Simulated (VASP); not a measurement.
# BPt2 in VASP: notebook, part 2 of 2

VASP 6.6.1. The steps go on from the part before.

**4. Single point, PBEsol**

The input, INCAR:

```
SYSTEM = BPt2
ALGO = Normal
EDIFF = 1E-7
ENCUT = 520
GGA = PS
ISIF = 2
ISMEAR = 0
LASPH = .True.
LCHARG = .False.
LREAL = .False.
LWAVE = .False.
NBANDS = 32
NELM = 100
PREC = Accurate
SIGMA = 0.15
```

The input, KPOINTS:

```
k-points
0
Gamma
  8 8 2
  0 0 0
```

The input, POSCAR:

```
BPt2
1.0
    2.9283120000      0.0000000000      0.0000000000
   -1.4641560000      2.5359930000      0.0000000000
    0.0000000000      0.0000000000     10.3572160000
B Pt
2 4
Direct
    0.6666666667      0.3333333333      0.7500000000
    0.3333333333      0.6666666667      0.2500000000
    0.6666666667      0.3333333333      0.3837940000
    0.3333333333      0.6666666667      0.6162060000
    0.3333333333      0.6666666667      0.8837940000
    0.6646950524      0.3293901048      0.1162060000
```

Potentials or basis: VASP PAW PBE potentials, release 64 (B, Pt).

Started as:

```
$ cat potpaw_PBE.64/B/POTCAR potpaw_PBE.64/Pt/POTCAR > POTCAR
$ mpirun -np 1 vasp_std > vasp.out
```

OUTCAR:

```text
SYSTEM = BPt2
   EDIFF = 1E-7
   ENCUT = 520
   GGA = PS
   ISIF = 2
   ISMEAR = 0
   LASPH = .True.
   LREAL = .False.
   NELM = 100
   PREC = Accurate

 ion  position               nearest neighbor table
   1  0.667  0.333  0.750-   4 2.19   5 2.19   4 2.19   5 2.19   4 2.19   5 2.19
   2  0.333  0.667  0.250-   6 2.18   3 2.19   3 2.19   3 2.19   6 2.19   6 2.19
   3  0.667  0.333  0.384-   2 2.19   2 2.19   2 2.19   6 2.77   4 2.94   4 2.94   4 2.94
   4  0.333  0.667  0.616-   1 2.19   1 2.19   1 2.19   5 2.77   3 2.94   3 2.94   3 2.94
   5  0.333  0.667  0.884-   1 2.19   1 2.19   1 2.19   4 2.77   6 2.94   6 2.94   6 2.94
   6  0.665  0.329  0.116-   2 2.18   2 2.19   2 2.19   3 2.77   5 2.94   5 2.94   5 2.94

  LATTYP: Found a hexagonal cell.
 ALAT       =     2.9283120000
 C/A-ratio  =     3.5369236611

  Lattice vectors:

 A1 = (   2.9283120000,   0.0000000000,   0.0000000000)
 A2 = (  -1.4641560000,   2.5359930000,   0.0000000000)
 A3 = (   0.0000000000,   0.0000000000,  10.3572160000)

Analysis of symmetry for initial positions (statically):
=====================================================================
 Subroutine PRICEL returns:
 Original cell was already a primitive cell.

 Routine SETGRP: Setting up the symmetry group for a
 hexagonal supercell.

 Subroutine GETGRP returns: Found  2 space group operations
 (whereof  2 operations were pure point group operations)
 out of a pool of 24 trial point group operations.

The static configuration has the point symmetry C_1h.

Analysis of symmetry for dynamics (positions and initial velocities):
=====================================================================
 Subroutine PRICEL returns:
 Original cell was already a primitive cell.

 Routine SETGRP: Setting up the symmetry group for a
 hexagonal supercell.

 Subroutine GETGRP returns: Found  2 space group operations
 (whereof  2 operations were pure point group operations)
 out of a pool of 24 trial point group operations.

The dynamic configuration has the point symmetry C_1h.

 Subroutine INISYM returns: Found  2 space group operations
 (whereof  2 operations are pure point group operations),
 and found     1 'primitive' translations

----------------------------------------------------------------------------------------

                                     Primitive cell

  volume of cell :      76.9145

  direct lattice vectors                    reciprocal lattice vectors
     2.928312000  0.000000000  0.000000000     0.341493666  0.197161427  0.000000000
    -1.464156000  2.535993000  0.000000000     0.000000000  0.394322855  0.000000000
     0.000000000  0.000000000 10.357216000     0.000000000  0.000000000  0.096551042

  length of vectors
     2.928312000  2.928312362 10.357216000     0.394322904  0.394322855  0.096551042

  position of ions in fractional coordinates (direct lattice)
     0.666666667  0.333333333  0.750000000
     0.333333333  0.666666667  0.250000000
     0.666666667  0.333333333  0.383794000
     0.333333333  0.666666667  0.616206000
     0.333333333  0.666666667  0.883794000
     0.664695052  0.329390105  0.116206000

  ion indices of the primitive-cell ions
   primitive index   ion index
                 1           1
                 2           2
                 3           3
                 4           4
                 5           5
                 6           6

[... 24 lines left out ...]
 Found     42 irreducible k-points:

 Following reciprocal coordinates:
            Coordinates               Weight
  0.000000  0.000000  0.000000      1.000000
  0.125000 -0.000000  0.000000      4.000000
  0.000000  0.125000  0.000000      2.000000
  0.250000 -0.000000  0.000000      4.000000
  0.000000  0.250000  0.000000      2.000000
  0.375000  0.000000  0.000000      4.000000
[... 16 lines left out ...]
  0.125000 -0.000000  0.500000      4.000000
  0.000000  0.125000  0.500000      2.000000
 [... further k-points ...]
   k-points           NKPTS =     42   k-points in BZ     NKDIM =     42   number of bands    NBANDS=     32
   number of dos      NEDOS =    301   number of ions     NIONS =      6
   total plane-waves  NPLWV =  46080
   dimension x,y,z NGX =    24 NGY =   24 NGZ =   80
   dimension x,y,z NGXF=    48 NGYF=   48 NGZF=  160
   ions per type =               2   4
   NGX,Y,Z   is equivalent  to a cutoff of  13.63, 13.63, 12.84 a.u.
   NGXF,Y,Z  is equivalent  to a cutoff of  27.25, 27.25, 25.68 a.u.
 SYSTEM =  BPt2
   PREC   = accura    normal or accurate (medium, high low for compatibility)
   ISTART =      0    job   : 0-new  1-cont  2-samecut
   ICHARG =      2    charge: 1-file 2-atom 10-const
   ISPIN  =      1    spin polarized calculation?
   LNONCOLLINEAR =      F non collinear calculations
   LSORBIT =      F    spin-orbit coupling
   LASPH  =      T    aspherical Exc in radial PAW
   ENCUT  =  520.0 eV  38.22 Ry    6.18 a.u.   5.44  5.44 19.26*2*pi/ulx,y,z
   NELM   =    100;   NELMIN=  2; NELMDL= -5     # of ELM steps
   EDIFF  = 0.1E-06   stopping-criterion for ELM
   LREAL  =      F    real-space projection
   EDIFFG = 0.1E-05   stopping-criterion for IOM
   NSW    =      0    number of steps for IOM
   IBRION =     -1    ionic relax: 0-MD 1-quasi-New 2-CG
   NFREE  =      0    steps in history (QN), initial steepest desc. (CG)
   ISIF   =      2    stress and relaxation
   ISYM   =      2    0-nonsym 1-usesym 2-fastsym
   POTIM  = 0.5000    time-step for ionic-motion
   TEBEG  =    0.0;   TEEND  =   0.0 temperature during run
   PSTRESS=    0.0 pullay stress
   NELECT =      46.0000    total number of electrons
   NUPDOWN=      -1.0000    fix difference up-down
   EMIN   =  10.00;   EMAX   =-10.00  energy-range for DOS
   EFERMI =   0.00;   METHOD = LEGACY
   ISMEAR =     0;   SIGMA  =   0.15  broadening in eV -4-tet -1-fermi 0-gaus
   EFERMI_NEDOS =   21; number of points for ismear=-14 and -15
   IALGO  =     38    algorithm
   IMIX   =      4    mixing-type and parameters
     AMIX     =   0.40;   BMIX     =  1.00
     AMIX_MAG =   1.60;   BMIX_MAG =  1.00
  volume/ion in A,a.u.               =      12.82        86.51
  Fermi-wavevector in a.u.,A,eV,Ry     =   1.379298  2.606494 25.884563  1.902462
  Thomas-Fermi vector in A             =   2.504280
   LORBIT       =      0    0 simple, 1 ext, 2 COOP (PROOUT), +10 PAW based schemes
   GGA     = PS    functional components
   LHFCALC =     F    Hartree Fock is set to
   AEXX    =    0.0000 exact exchange contribution
   IVDW    =     0    specifies the selected vdW correction
   LEPSILON=     F    determine dielectric tensor
   LRPA    =     F    only Hartree local field effects (RPA)
 non-spin polarized calculation
 Gauss-broadening in eV      SIGMA  =   0.15
  energy-cutoff  :      520.00
  volume of cell :       76.91
 maximum number of plane-waves:      2106
 NGX is ok and might be reduce to    24
   NGX = 11   NGY = 11   NGZ = 39

 number of electron      45.9999999 magnetization

 Free energy of the ion-electron system (eV)
  ---------------------------------------------------
  ext. energy  EPLUGINS =         0.00000000
  ---------------------------------------------------
  free energy    TOTEN  =       -43.14157859 eV

  energy without entropy =      -43.11905406  energy(sigma->0) =      -43.13031632

 E-fermi :  10.0247     XC(G=0): -13.1005

 val. band max:        9.9433873169   @ k =   0.5000   0.2500   0.5000
 cond. band min:      10.1760781101   @ k =  -0.1250   0.5000   0.0000
 fundamental gap:      0.2326907932
 Fermi energy:        10.0246567460

 k-point     1 :       0.0000    0.0000    0.0000
  band No.  band energies     occupation
      1      -2.0723      2.00000
      2      -1.3554      2.00000
      3       0.9995      2.00000
      4       2.0872      2.00000
      5       3.9956      2.00000
      6       4.5952      2.00000
[... 829 lines left out ...]
     31      18.3662      0.00000
     32      18.3681      0.00000

 [... further k-points ...]
[... 5 lines left out ...]
  --------------------------------------------------------------------------------------
  -------------------------------------------------------------------------------------
  Total       -2.2410790     -2.1816577     -2.2493403      0.0000000     -0.0381605      0.0000000
  in kB      -46.6830608    -45.4452771    -46.8551486      0.0000000     -0.7949071      0.0000000
  external PRESSURE =     -46.3278288 kB  Pullay stress =       0.0000000 kB

 VOLUME and BASIS-vectors are now :
 -----------------------------------------------------------------------------
  energy-cutoff  :      520.00
  volume of cell :       76.91
      direct lattice vectors                 reciprocal lattice vectors
     2.928312000  0.000000000  0.000000000     0.341493666  0.197161427  0.000000000
    -1.464156000  2.535993000  0.000000000     0.000000000  0.394322855  0.000000000
     0.000000000  0.000000000 10.357216000     0.000000000  0.000000000  0.096551042

 POSITION                                       TOTAL-FORCE (eV/Angst)
 -----------------------------------------------------------------------------------
      1.46416      0.84533      7.76791        -0.000000     -0.001458     -0.000039
     -0.00000      1.69066      2.58930        -0.000000     -0.036941      0.000858
      1.46416      0.84533      3.97504         0.000000      0.004565      0.041251
     -0.00000      1.69066      6.38218         0.000000     -0.001539     -0.041281
     -0.00000      1.69066      9.15365        -0.000000      0.004180      0.041141
      1.46416      0.83533      1.20357        -0.000000      0.031193     -0.041931
 -----------------------------------------------------------------------------------
    total drift:                                0.000000     -0.000006      0.000173

  FREE ENERGIE OF THE ION-ELECTRON SYSTEM (eV)
  ---------------------------------------------------
  free  energy   TOTEN  =       -43.1415785886 eV

  energy  without entropy=      -43.1190540577  energy(sigma->0) =      -43.13031632
```

OSZICAR:

```text
N       E                     dE             d eps       ncg     rms          rms(c)
DAV:   1     0.255108936850E+03    0.25511E+03   -0.23078E+04  2688   0.138E+03
DAV:   2    -0.378869729652E+02   -0.29300E+03   -0.27371E+03  3048   0.300E+02
DAV:   3    -0.474390655495E+02   -0.95521E+01   -0.93563E+01  3192   0.528E+01
DAV:   4    -0.475344028039E+02   -0.95337E-01   -0.95290E-01  2896   0.531E+00
DAV:   5    -0.475355593137E+02   -0.11565E-02   -0.11564E-02  3144   0.605E-01    0.318E+01
DAV:   6    -0.435171246887E+02    0.40184E+01   -0.16437E+01  2792   0.270E+01    0.121E+01
DAV:   7    -0.432292260101E+02    0.28790E+00   -0.24314E+00  2712   0.930E+00    0.735E+00
DAV:   8    -0.431464091600E+02    0.82817E-01   -0.14614E-01  2848   0.234E+00    0.993E-01
DAV:   9    -0.431416693116E+02    0.47398E-02   -0.26780E-02  2848   0.848E-01    0.215E-01
DAV:  10    -0.431417043503E+02   -0.35039E-04   -0.37920E-03  3016   0.381E-01    0.139E-01
DAV:  11    -0.431416043623E+02    0.99988E-04   -0.15036E-03  2976   0.245E-01    0.729E-02
DAV:  12    -0.431416007261E+02    0.36362E-05   -0.33400E-04  2960   0.113E-01    0.452E-02
DAV:  13    -0.431415803239E+02    0.20402E-04   -0.12280E-04  2928   0.712E-02    0.847E-03
DAV:  14    -0.431415787549E+02    0.15689E-05   -0.56614E-06  2856   0.136E-02    0.317E-03
DAV:  15    -0.431415786610E+02    0.93900E-07   -0.10365E-06  3064   0.601E-03    0.211E-03
DAV:  16    -0.431415785886E+02    0.72376E-07   -0.22985E-07  1672   0.318E-03
   1 F= -.43141579E+02 E0= -.43130316E+02  d E =-.225245E-01
```

Run time: 1.8 min. Hardware: 1 thread of AMD EPYC 7R13 (Zen 3), shared host; peak memory 0.22 GiB.

Results:

```
Free energy            : -43.1416 eV
Pressure               : -4.6 GPa
Largest force          : 0.052 eV/Å
Band gap on the k mesh : zero (band 23 reaches 11.37 eV, above the bottom of band 24 at 8.48 eV)
```

Forces on the atoms (eV/Å):
```
B    0.000 -0.001  0.000
B    0.000 -0.037  0.001
Pt   0.000  0.005  0.041
Pt   0.000 -0.002 -0.041
Pt   0.000  0.004  0.041
Pt   0.000  0.031 -0.042
```

Caveat: the PAW data sets were made with another functional, which shifts forces and pressure a little; spin-orbit coupling is left out, which moves the levels of the heavy elements.
